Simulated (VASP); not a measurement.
# ZnIn2O4 (Fd-3m) in VASP: a series of runs

ZnIn2O4 is run at these levels: r2SCAN; tasks: single point.

All numbers are computed with VASP 6.6.1; they aren't measurements. Logs are shortened: lines on timing, memory, paths and dates and some standing lists are left out, and cuts for length are marked.

### 1 The cell of the first run

The structure is cubic, space group Fd-3m (No. 227). Conventional cell: a = 9.100 Å, b = 9.100 Å, c = 9.100 Å, α = 90.00°, β = 90.00°, γ = 90.00°. Within 2.8 Å of Zn (site symmetry -43m) lie 4 O at 2.08 Å. In (site symmetry -3m) has 6 O at 2.21 Å within 2.9 Å. O (site symmetry 3m) has 1 Zn at 2.08 Å and 3 In at 2.21 Å within 2.8 Å.

### 2 Single point, r2SCAN (13.46 Å³/atom)

POSCAR reads:

```
ZnIn2O4
1.0
    0.0000000000      4.5500484463      4.5500484463
    4.5500484463      0.0000000000      4.5500484463
    4.5500484463      4.5500484463      0.0000000000
Zn In O
2 4 8
Direct
    0.2500000000      0.2500000000      0.2500000000
    0.0000000000      0.0000000000      0.0000000000
    0.6250000000      0.6250000000      0.1250000000
    0.6250000000      0.1250000000      0.6250000000
    0.1250000000      0.6250000000      0.6250000000
    0.6250000000      0.6250000000      0.6250000000
    0.3821201412      0.3821201412      0.3821201412
    0.8536395763      0.3821201412      0.3821201412
    0.3821201412      0.8536395763      0.3821201412
    0.3821201412      0.3821201412      0.8536395763
    0.8678798588      0.8678798588      0.3963604237
    0.8678798588      0.3963604237      0.8678798588
    0.8678798588      0.8678798588      0.8678798588
    0.3963604237      0.8678798588      0.8678798588
```

INCAR.step1 reads:

```
PREC = Accurate ; ENCUT = 520
ISMEAR = 0 ; SIGMA = 0.02
LREAL = F ; LASPH = T
NELM = 100 ; NBANDS = 75
GGA = PE ; ALGO = Normal
EDIFF = 1E-4 ; LWAVE = T
LCHARG = F
```

INCAR.step2 reads:

```
PREC = Accurate ; ENCUT = 520
EDIFF = 1E-7 ; ISMEAR = 0
SIGMA = 0.02 ; LREAL = F
LASPH = T ; NELM = 100
ALGO = Normal ; ISIF = 2
LWAVE = F ; LCHARG = F
METAGGA = R2SCAN ; LMIXTAU = T
NBANDS = 75 ; ISTART = 1
```

KPOINTS reads:

```
regular mesh
0
Gamma
  6 6 6
```

Potentials or basis: VASP PAW PBE potentials, release 64 (Zn, In_d, O).

The run is started by

```sh
$ cat potpaw_PBE.64/Zn/POTCAR potpaw_PBE.64/In_d/POTCAR potpaw_PBE.64/O/POTCAR > POTCAR
$ cp INCAR.step1 INCAR
$ mpirun -np 1 vasp_std > vasp.out
$ cp INCAR.step2 INCAR
$ mpirun -np 1 vasp_std > vasp.out
```

OUTCAR:

```text
PREC = Accurate
   ENCUT = 520
   EDIFF = 1E-7
   ISMEAR = 0
   LREAL = F
   LASPH = T
   NELM = 100
   ISIF = 2
   METAGGA = R2SCAN
   ISTART = 1

 ion  position               nearest neighbor table
   1  0.250  0.250  0.250-   7 2.08   8 2.08   9 2.08  10 2.08
   2  0.000  0.000  0.000-  13 2.08  12 2.08  11 2.08  14 2.08
   3  0.625  0.625  0.125-   8 2.21   9 2.21  12 2.21  14 2.21  13 2.21   7 2.21   6 3.22   4 3.22
                             5 3.22   6 3.22   4 3.22   5 3.22
   4  0.625  0.125  0.625-   8 2.21  10 2.21  11 2.21  14 2.21  13 2.21   7 2.21   6 3.22   3 3.22
                             3 3.22   5 3.22   6 3.22   5 3.22
   5  0.125  0.625  0.625-   9 2.21  10 2.21  11 2.21  12 2.21   7 2.21  13 2.21   6 3.22   3 3.22
                             4 3.22   3 3.22   4 3.22   6 3.22
   6  0.625  0.625  0.625-   8 2.21   9 2.21  12 2.21  14 2.21  10 2.21  11 2.21   3 3.22   4 3.22
                             5 3.22   3 3.22   4 3.22   5 3.22
   7  0.382  0.382  0.382-   1 2.08   3 2.21   4 2.21   5 2.21
   8  0.854  0.382  0.382-   1 2.08   3 2.21   4 2.21   6 2.21
   9  0.382  0.854  0.382-   1 2.08   3 2.21   5 2.21   6 2.21
  10  0.382  0.382  0.854-   1 2.08   4 2.21   5 2.21   6 2.21
  11  0.868  0.868  0.396-   2 2.08   4 2.21   5 2.21   6 2.21
  12  0.868  0.396  0.868-   2 2.08   3 2.21   5 2.21   6 2.21
  13  0.868  0.868  0.868-   2 2.08   3 2.21   4 2.21   5 2.21
  14  0.396  0.868  0.868-   2 2.08   3 2.21   4 2.21   6 2.21

  LATTYP: Found a face centered cubic cell.
 ALAT       =     9.1000968926

  Lattice vectors:

 A1 = (   0.0000000000,   4.5500484463,   4.5500484463)
 A2 = (   4.5500484463,   0.0000000000,   4.5500484463)
 A3 = (   4.5500484463,   4.5500484463,   0.0000000000)

Analysis of symmetry for initial positions (statically):
=====================================================================
 Subroutine PRICEL returns:
 Original cell was already a primitive cell.

 Routine SETGRP: Setting up the symmetry group for a
 face centered cubic supercell.

 Subroutine GETGRP returns: Found 48 space group operations
 (whereof 24 operations were pure point group operations)
 out of a pool of 48 trial point group operations.

The static configuration has the point symmetry T_d .
 The point group associated with its full space group is O_h .

Analysis of symmetry for dynamics (positions and initial velocities):
=====================================================================
 Subroutine PRICEL returns:
 Original cell was already a primitive cell.

 Routine SETGRP: Setting up the symmetry group for a
 face centered cubic supercell.

 Subroutine GETGRP returns: Found 48 space group operations
 (whereof 24 operations were pure point group operations)
 out of a pool of 48 trial point group operations.

The dynamic configuration has the point symmetry T_d .
 The point group associated with its full space group is O_h .

 Subroutine INISYM returns: Found 48 space group operations
 (whereof 24 operations are pure point group operations),
 and found     1 'primitive' translations

----------------------------------------------------------------------------------------

                                     Primitive cell

  volume of cell :     188.3988

  direct lattice vectors                    reciprocal lattice vectors
     0.000000000  4.550048446  4.550048446    -0.109888940  0.109888940  0.109888940
     4.550048446  0.000000000  4.550048446     0.109888940 -0.109888940  0.109888940
     4.550048446  4.550048446  0.000000000     0.109888940  0.109888940 -0.109888940

  length of vectors
     6.434740222  6.434740222  6.434740222     0.190333227  0.190333227  0.190333227

  position of ions in fractional coordinates (direct lattice)
     0.250000000  0.250000000  0.250000000
     0.000000000  0.000000000  0.000000000
     0.625000000  0.625000000  0.125000000
     0.625000000  0.125000000  0.625000000
     0.125000000  0.625000000  0.625000000
     0.625000000  0.625000000  0.625000000
     0.382120141  0.382120141  0.382120141
[... 28 lines left out ...]

Automatic generation of k-mesh.
 Grid dimensions read from file:
 generate k-points for:    6    6    6

 Generating k-lattice:

  Cartesian coordinates                     Fractional coordinates (reciprocal lattice)
    -0.018314823  0.018314823  0.018314823     0.166666667  0.000000000  0.000000000
     0.018314823 -0.018314823  0.018314823     0.000000000  0.166666667  0.000000000
     0.018314823  0.018314823 -0.018314823     0.000000000  0.000000000  0.166666667

  Length of vectors
     0.031722204  0.031722204  0.031722204

  Shift w.r.t. Gamma in fractional coordinates (k-lattice)
     0.000000000  0.000000000  0.000000000

 Subroutine IBZKPT returns following result:
 ===========================================

 Found     16 irreducible k-points:

 Following reciprocal coordinates:
            Coordinates               Weight
  0.000000  0.000000  0.000000      1.000000
  0.166667  0.000000  0.000000      8.000000
  0.333333  0.000000  0.000000      8.000000
  0.500000  0.000000  0.000000      4.000000
  0.166667  0.166667  0.000000      6.000000
  0.333333  0.166667  0.000000     24.000000
[... 8 lines left out ...]
 -0.333333  0.333333  0.166667     24.000000
 -0.333333  0.500000  0.166667     12.000000
   k-points           NKPTS =     16   k-points in BZ     NKDIM =     16   number of bands    NBANDS=     75
   number of dos      NEDOS =    301   number of ions     NIONS =     14
   total plane-waves  NPLWV = 110592
   dimension x,y,z NGX =    48 NGY =   48 NGZ =   48
   dimension x,y,z NGXF=    96 NGYF=   96 NGZF=   96
   ions per type =               2   4   8
   NGX,Y,Z   is equivalent  to a cutoff of  12.40, 12.40, 12.40 a.u.
   NGXF,Y,Z  is equivalent  to a cutoff of  24.80, 24.80, 24.80 a.u.
 SYSTEM =  unknown system
   PREC   = accura    normal or accurate (medium, high low for compatibility)
   ISTART =      1    job   : 0-new  1-cont  2-samecut
   ICHARG =      0    charge: 1-file 2-atom 10-const
   ISPIN  =      1    spin polarized calculation?
   LNONCOLLINEAR =      F non collinear calculations
   LSORBIT =      F    spin-orbit coupling
   LASPH  =      T    aspherical Exc in radial PAW
   ENCUT  =  520.0 eV  38.22 Ry    6.18 a.u.  11.96 11.96 11.96*2*pi/ulx,y,z
   NELM   =    100;   NELMIN=  2; NELMDL=  0     # of ELM steps
   EDIFF  = 0.1E-06   stopping-criterion for ELM
   LREAL  =      F    real-space projection
   EDIFFG = 0.1E-05   stopping-criterion for IOM
   NSW    =      0    number of steps for IOM
   IBRION =     -1    ionic relax: 0-MD 1-quasi-New 2-CG
   NFREE  =      0    steps in history (QN), initial steepest desc. (CG)
   ISIF   =      2    stress and relaxation
   ISYM   =      2    0-nonsym 1-usesym 2-fastsym
   POTIM  = 0.5000    time-step for ionic-motion
   TEBEG  =    0.0;   TEEND  =   0.0 temperature during run
   PSTRESS=    0.0 pullay stress
   NELECT =     124.0000    total number of electrons
   NUPDOWN=      -1.0000    fix difference up-down
   EMIN   =  10.00;   EMAX   =-10.00  energy-range for DOS
   EFERMI =   0.00;   METHOD = LEGACY
   ISMEAR =     0;   SIGMA  =   0.02  broadening in eV -4-tet -1-fermi 0-gaus
   EFERMI_NEDOS =   21; number of points for ismear=-14 and -15
   IALGO  =     38    algorithm
   IMIX   =      4    mixing-type and parameters
     AMIX     =   0.40;   BMIX     =  1.00
     AMIX_MAG =   1.60;   BMIX_MAG =  1.00
  volume/ion in A,a.u.               =      13.46        90.81
  Fermi-wavevector in a.u.,A,eV,Ry     =   1.424042  2.691049 27.591183  2.027895
  Thomas-Fermi vector in A             =   2.544575
   LORBIT       =      0    0 simple, 1 ext, 2 COOP (PROOUT), +10 PAW based schemes
   METAGGA = R2SCAN    functional components
   LHFCALC =     F    Hartree Fock is set to
   AEXX    =    0.0000 exact exchange contribution
   IVDW    =     0    specifies the selected vdW correction
   LEPSILON=     F    determine dielectric tensor
   LRPA    =     F    only Hartree local field effects (RPA)
 non-spin polarized calculation
 Gauss-broadening in eV      SIGMA  =   0.02
  energy-cutoff  :      520.00
  volume of cell :      188.40
 maximum number of plane-waves:      5104
   NGX = 23   NGY = 23   NGZ = 23

 number of electron     123.9999981 magnetization

 Free energy of the ion-electron system (eV)
  ---------------------------------------------------
  ext. energy  EPLUGINS =         0.00000000
  ---------------------------------------------------
  free energy    TOTEN  =      -180.30267341 eV

  energy without entropy =     -180.30267341  energy(sigma->0) =     -180.30267341

 E-fermi :   3.1932     XC(G=0): -11.3649

 val. band max:        3.0425024293   @ k =   0.5000   0.0000   0.0000
 cond. band min:       4.6974315332   @ k =   0.0000   0.0000   0.0000
 fundamental gap:      1.6549291039
 Fermi energy:         3.1932072881

 k-point     1 :       0.0000    0.0000    0.0000
  band No.  band energies     occupation
      1     -15.1755      2.00000
      2     -14.6036      2.00000
      3     -14.6035      2.00000
      4     -14.6035      2.00000
      5     -14.3116      2.00000
      6     -14.1596      2.00000
[... 1221 lines left out ...]
     73      13.0560      0.00000
     74      13.0560      0.00000
 [bands above 74 left out]

------------------------ aborting loop because EDIFF is reached ----------------------------------------

  FORCE on cell =-STRESS in cart. coord.  units (eV):
  Direction    XX          YY          ZZ          XY          YZ          ZX
  --------------------------------------------------------------------------------------
  -------------------------------------------------------------------------------------
  Total       -8.4032138     -8.4032138     -8.4032138      0.0000000     -0.0000000      0.0000000
  in kB      -71.4624556    -71.4624556    -71.4624556      0.0000000     -0.0000000      0.0000000
  external PRESSURE =     -71.4624556 kB  Pullay stress =       0.0000000 kB

 VOLUME and BASIS-vectors are now :
 -----------------------------------------------------------------------------
  energy-cutoff  :      520.00
  volume of cell :      188.40
      direct lattice vectors                 reciprocal lattice vectors
     0.000000000  4.550048446  4.550048446    -0.109888940  0.109888940  0.109888940
     4.550048446  0.000000000  4.550048446     0.109888940 -0.109888940  0.109888940
     4.550048446  4.550048446  0.000000000     0.109888940  0.109888940 -0.109888940

 POSITION                                       TOTAL-FORCE (eV/Angst)
 -----------------------------------------------------------------------------------
      2.27502      2.27502      2.27502         0.000000      0.000000      0.000000
      0.00000      0.00000      0.00000         0.000000      0.000000      0.000000
      3.41254      3.41254      5.68756         0.000000      0.000000      0.000000
      3.41254      5.68756      3.41254         0.000000      0.000000      0.000000
      5.68756      3.41254      3.41254         0.000000      0.000000      0.000000
      5.68756      5.68756      5.68756         0.000000      0.000000      0.000000
      3.47733      3.47733      3.47733        -0.028008     -0.028008     -0.028008
      3.47733      5.62277      5.62277        -0.028008      0.028008      0.028008
      5.62277      3.47733      5.62277         0.028008     -0.028008      0.028008
      5.62277      5.62277      3.47733         0.028008      0.028008     -0.028008
      5.75235      5.75235      7.89779        -0.028008     -0.028008      0.028008
      5.75235      7.89779      5.75235        -0.028008      0.028008     -0.028008
      7.89779      7.89779      7.89779         0.028008      0.028008      0.028008
      7.89779      5.75235      5.75235         0.028008     -0.028008     -0.028008
 -----------------------------------------------------------------------------------
    total drift:                               -0.000000     -0.000000      0.000000

  FREE ENERGIE OF THE ION-ELECTRON SYSTEM (eV)
  ---------------------------------------------------
  free  energy   TOTEN  =      -180.3026734130 eV

  energy  without entropy=     -180.3026734130  energy(sigma->0) =     -180.30267341
```

It took 40 min on 1 thread of Intel Xeon 8259CL, shared host; peak memory 0.48 GiB.

What came out:

| Quantity | Value |
| --- | --- |
| Free energy | -180.3027 eV |
| Pressure | -7.1 GPa |
| Largest force | 0.049 eV/Å |
| Band gap on the k mesh | 1.65 eV (least direct gap 1.67 eV) |

Forces in eV/Å, atoms in the order of the input:
```
Zn   0.000  0.000  0.000
Zn   0.000  0.000  0.000
In   0.000  0.000  0.000
In   0.000  0.000  0.000
In   0.000  0.000  0.000
In   0.000  0.000  0.000
O   -0.028 -0.028 -0.028
O   -0.028  0.028  0.028
O    0.028 -0.028  0.028
O    0.028  0.028 -0.028
O   -0.028 -0.028  0.028
O   -0.028  0.028 -0.028
O    0.028  0.028  0.028
O    0.028 -0.028 -0.028
```

Levels at points of the mesh, in eV from the valence-band top:
| k point | band 60 | band 61 | band 62 | band 63 | band 64 | band 65 |
| --- | --- | --- | --- | --- | --- | --- |
| (0.00, 0.00, 0.00) | -0.09 | -0.01 | -0.01 | 1.65 | 5.24 | 6.04 |
| (0.50, 0.00, 0.00) | -0.36 | 0.00 | 0.00 | 4.33 | 4.64 | 6.92 |
| (0.50, 0.50, 0.00) | -0.31 | -0.08 | -0.08 | 5.18 | 5.18 | 6.79 |

Caveat: the cell stands under tension; the PAW data sets were made with another functional, which shifts forces and pressure a little; spin-orbit coupling is left out, which moves the levels of the heavy elements. A k mesh can miss the band edges.

[end of part 1 of 2]
